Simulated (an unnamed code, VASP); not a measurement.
# Cross-check of RbCdF3 between VASP and the unnamed code

Wanted: the spread between two codes on one cell, functional and k mesh.

Method: plane waves, with VASP 6.6.1 beside it; single point at PBE-EpsX with an exact-exchange share of 0.403, in the unnamed code.

**1. The structure**

The structure is cubic, space group Pm-3m (No. 221). Conventional cell: a = 4.425 Å, b = 4.425 Å, c = 4.425 Å, α = 90.00°, β = 90.00°, γ = 90.00°. Cd has 6 F at 2.21 Å nearest. Nearest to Rb lie 12 F at 3.13 Å. F has 2 Cd at 2.21 Å and 4 Rb at 3.13 Å nearest. Farther neighbours and most contacts between anions are not listed.

Structure file:

```xyz
5
Lattice="4.4250 0.0000 0.0000 0.0000 4.4250 0.0000 0.0000 0.0000 4.4250" Properties=species:S:1:pos:R:3 pbc="T T T"
Cd    2.2125    2.2125    2.2125
Rb    0.0000    0.0000    0.0000
F     0.0000    2.2125    2.2125
F     2.2125    0.0000    2.2125
F     2.2125    2.2125    0.0000
```

**2. VASP: single point, PBE-EpsX with an exact-exchange share of 0.403**

With cell and atoms fixed, the geometry can't cause a difference; cores, projectors, grids and the points listed under the comparison can.

Lines of VASP's logs that name or quote its potential files are left out.

The run reads the wave functions of an earlier VASP run, which isn't shown here.

File INCAR:

```
SYSTEM = RbCdF3
PREC = Accurate
ENCUT = 420
EDIFF = 1E-08
NELM = 100
ISMEAR = 0
SIGMA = 0.01
LREAL = .FALSE.
ALGO = Normal
LHFCALC = .TRUE.
AEXX = 0.403
GGA = PE
LASPH = .TRUE.
NBANDS = 27
PRECFOCK = Fast
LORBIT = 11
LWAVE = .TRUE.
LCHARG = .FALSE.
KPAR = 4
```

File POSCAR:

```
RbCdF3
1.0
    4.4249807300      0.0000000000      0.0000000000
    0.0000000000      4.4249807300      0.0000000000
    0.0000000000      0.0000000000      4.4249807300
Cd Rb F
1 1 3
Direct
    0.5000000000      0.5000000000      0.5000000000
    0.0000000000      0.0000000000      0.0000000000
    0.0000000000      0.5000000000      0.5000000000
    0.5000000000      0.0000000000      0.5000000000
    0.5000000000      0.5000000000      0.0000000000
```

File KPOINTS:

```
Automatic mesh
0
Gamma
4 4 4
0 0 0
```

Potentials, in the order of the species: Cd, Rb_sv and F (PBE family, release 64).

Command:

```sh
> mpirun -np 4 vasp_std
```

Numbers of over 12 decimals in the logs are rounded to 6 here.

Output:

```text
[banner, memory and clock lines left out]
running    4 mpi-ranks, on    1 nodes
 distrk:  each k-point on    1 cores,    4 groups
 distr:  one band on    1 cores,    1 groups

 POSCAR found type information on POSCAR CdRbF
 POSCAR found :  3 types and       5 ions
 LDA part: xc-table for (Slater+PW92), standard interpolation
 found WAVECAR, reading the header
 POSCAR, INCAR and KPOINTS ok, starting setup
 FFT: planning ... GRIDC
 FFT: planning ... GRID_SOFT
 FFT: planning ... GRID
 reading WAVECAR
 the WAVECAR file was read successfully
 initial charge from wavefunction
 entering main loop
       N       E                     dE             d eps       ncg     rms          rms(c)
DAV:   1    -0.299265078060E+02   -0.29927E+02   -0.41393E+00   548   0.161E+01    0.328E+00
DAV:   2    -0.299151991789E+02    0.11309E-01   -0.27142E-01   566   0.413E+00    0.207E+00
DAV:   3    -0.298614109998E+02    0.53788E-01   -0.17717E-01   612   0.314E+00    0.111E+00
DAV:   4    -0.298665055250E+02   -0.50945E-02   -0.34920E-02   601   0.142E+00    0.762E-01
DAV:   5    -0.298650111225E+02    0.14944E-02   -0.25176E-03   620   0.626E-01    0.466E-01
DAV:   6    -0.298644521600E+02    0.55896E-03   -0.20981E-03   564   0.410E-01    0.273E-01
DAV:   7    -0.298644489256E+02    0.32343E-05   -0.28633E-04   586   0.139E-01    0.158E-01
DAV:   8    -0.298644019300E+02    0.46996E-04   -0.24713E-05   701   0.662E-02    0.931E-02
DAV:   9    -0.298643926862E+02    0.92437E-05   -0.31884E-05   613   0.448E-02    0.559E-02
DAV:  10    -0.298643932112E+02   -0.52500E-06   -0.70030E-06   621   0.220E-02    0.353E-02
DAV:  11    -0.298643932245E+02   -0.13244E-07   -0.18489E-06   621   0.145E-02    0.218E-02
DAV:  12    -0.298643935199E+02   -0.29542E-06   -0.85622E-07   605   0.902E-03    0.133E-02
DAV:  13    -0.298643937289E+02   -0.20904E-06   -0.23560E-07   613   0.435E-03    0.798E-03
DAV:  14    -0.298643938399E+02   -0.11096E-06   -0.10620E-07   605   0.260E-03    0.484E-03
DAV:  15    -0.298643939028E+02   -0.62877E-07   -0.52240E-08   597   0.180E-03    0.300E-03
DAV:  16    -0.298643939349E+02   -0.32119E-07   -0.22265E-08   573   0.127E-03    0.186E-03
DAV:  17    -0.298643939506E+02   -0.15678E-07   -0.96992E-09   418   0.886E-04    0.115E-03
DAV:  18    -0.298643939570E+02   -0.64470E-08   -0.51421E-09   442   0.643E-04
   1 F= -.29864394E+02 E0= -.29864394E+02  d E =-.185520E-51
 writing wavefunctions
```

OUTCAR, selected parts (step 2):

```text
ion  position               nearest neighbor table
   1  0.500  0.500  0.500-   3 2.21   4 2.21   5 2.21   5 2.21   4 2.21   3 2.21   2 3.83   2 3.83
                             2 3.83   2 3.83   2 3.83   2 3.83   2 3.83   2 3.83
   2  0.000  0.000  0.000-   3 3.13   4 3.13   5 3.13   3 3.13   4 3.13   3 3.13   5 3.13   3 3.13
                             4 3.13   5 3.13   4 3.13   5 3.13   1 3.83   1 3.83   1 3.83   1 3.83
   3  0.000  0.500  0.500-   1 2.21   1 2.21   2 3.13   2 3.13   2 3.13   2 3.13
   4  0.500  0.000  0.500-   1 2.21   1 2.21   2 3.13   2 3.13   2 3.13   2 3.13
   5  0.500  0.500  0.000-   1 2.21   1 2.21   2 3.13   2 3.13   2 3.13   2 3.13

  LATTYP: Found a simple cubic cell.
 ALAT       =     4.4249807300

 Subroutine GETGRP returns: Found 48 space group operations
 (whereof 48 operations were pure point group operations)

The static configuration has the point symmetry O_h .

 Found     10 irreducible k-points:

   k-points           NKPTS =     10   k-points in BZ     NKDIM =     64   number of bands    NBANDS=     27

   dimension x,y,z NGX =    30 NGY =   30 NGZ =   30
   dimension x,y,z NGXF=    60 NGYF=   60 NGZF=   60

   ENCUT  =  420.0 eV  30.87 Ry    5.56 a.u.   7.39  7.39  7.39*2*pi/ulx,y,z

   NELECT =      42.0000    total number of electrons

 k-points in reciprocal lattice and weights: Automatic mesh
   0.00000000  0.00000000  0.00000000       0.016
   0.25000000  0.00000000  0.00000000       0.094
   0.50000000  0.00000000  0.00000000       0.047
   0.25000000  0.25000000  0.00000000       0.188
   0.50000000  0.25000000  0.00000000       0.188
   0.50000000  0.50000000  0.00000000       0.047
   0.25000000  0.25000000  0.25000000       0.125
   0.50000000  0.25000000  0.25000000       0.188
   0.50000000  0.50000000  0.25000000       0.094
   0.50000000  0.50000000  0.50000000       0.016

  exchange ACFDT corr.  =         0.00000000  see jH, gK, PRB 81, 115126

 average (electrostatic) potential at core
       1 -28.6977       2 -30.2010       3 -66.0331       4 -66.0331       5 -66.0331

 E-fermi :  -4.3189

 k-point     1 :       0.0000    0.0000    0.0000
  band No.  band energies     occupation
    ...
     17      -6.5179      2.00000
     18      -6.5179      2.00000
     19      -6.2683      2.00000
     20      -6.2683      2.00000
     21      -6.2683      2.00000
     22       3.2882      0.00000
     23       8.0194      0.00000
     24       8.0194      0.00000
     25       9.3267      0.00000
     26      10.8614      0.00000
    ...

 k-point     2 :       0.2500    0.0000    0.0000
  band No.  band energies     occupation
    ...
     17      -6.4819      2.00000
     18      -6.4819      2.00000
     19      -6.2950      2.00000
     20      -6.2802      2.00000
     21      -6.2802      2.00000
     22       4.2836      0.00000
     23       8.2040      0.00000
     24       8.4319      0.00000
     25       9.7524      0.00000
     26      10.5971      0.00000
    ...

 k-point     3 :       0.5000    0.0000    0.0000
  band No.  band energies     occupation
    ...
     17      -6.4549      2.00000
     18      -6.4549      2.00000
     19      -6.2735      2.00000
     20      -6.2735      2.00000
     21      -6.0800      2.00000
     22       5.9956      0.00000
     23       7.1583      0.00000
     24       8.8986      0.00000
     25      10.4055      0.00000
     26      10.4055      0.00000
    ...

  energy-cutoff  :      420.00
  volume of cell :       86.64
      direct lattice vectors                 reciprocal lattice vectors
     4.424980730  0.000000000  0.000000000     0.225989685  0.000000000  0.000000000
     0.000000000  4.424980730  0.000000000     0.000000000  0.225989685  0.000000000
     0.000000000  0.000000000  4.424980730     0.000000000  0.000000000  0.225989685

 POSITION                                       TOTAL-FORCE (eV/Angst)
 -----------------------------------------------------------------------------------
      2.21249      2.21249      2.21249         0.000000      0.000000      0.000000
      0.00000      0.00000      0.00000         0.000000      0.000000      0.000000
      0.00000      2.21249      2.21249         0.000000      0.000000      0.000000
      2.21249      0.00000      2.21249         0.000000      0.000000      0.000000
      2.21249      2.21249      0.00000         0.000000      0.000000      0.000000
 -----------------------------------------------------------------------------------
    total drift:                               -0.000000      0.000000     -0.000000

  FREE ENERGIE OF THE ION-ELECTRON SYSTEM (eV)
  ---------------------------------------------------
  free  energy   TOTEN  =       -29.8643939570 eV

  energy  without entropy=      -29.8643939570  energy(sigma->0) =      -29.86439396

 total charge
# of ion       s       p       d       tot
------------------------------------------
    1        0.214   0.215   9.751  10.180
    2        1.938   5.455   0.009   7.403
    3        1.768   4.416   0.000   6.184
    4        1.768   4.416   0.000   6.184
    5        1.768   4.416   0.000   6.184
--------------------------------------------------
tot          7.457  18.917   9.760  36.134

[... 3 further parts left out ...]
```

(Part 1 of 2 ends here.)

[Lines on the potential files, build, host, timing and source positions are cut from VASP's logs without a mark.]

[Logs are printed without paths, hosts, clocks, repeated set-up lines and the standing remarks that a program may print on its own settings, such as how far it seeks lower states.]

[Hosts, paths, dates, database ids (printed as entryN), source tags and the programs' standing remarks are cut or masked in the printed files.]
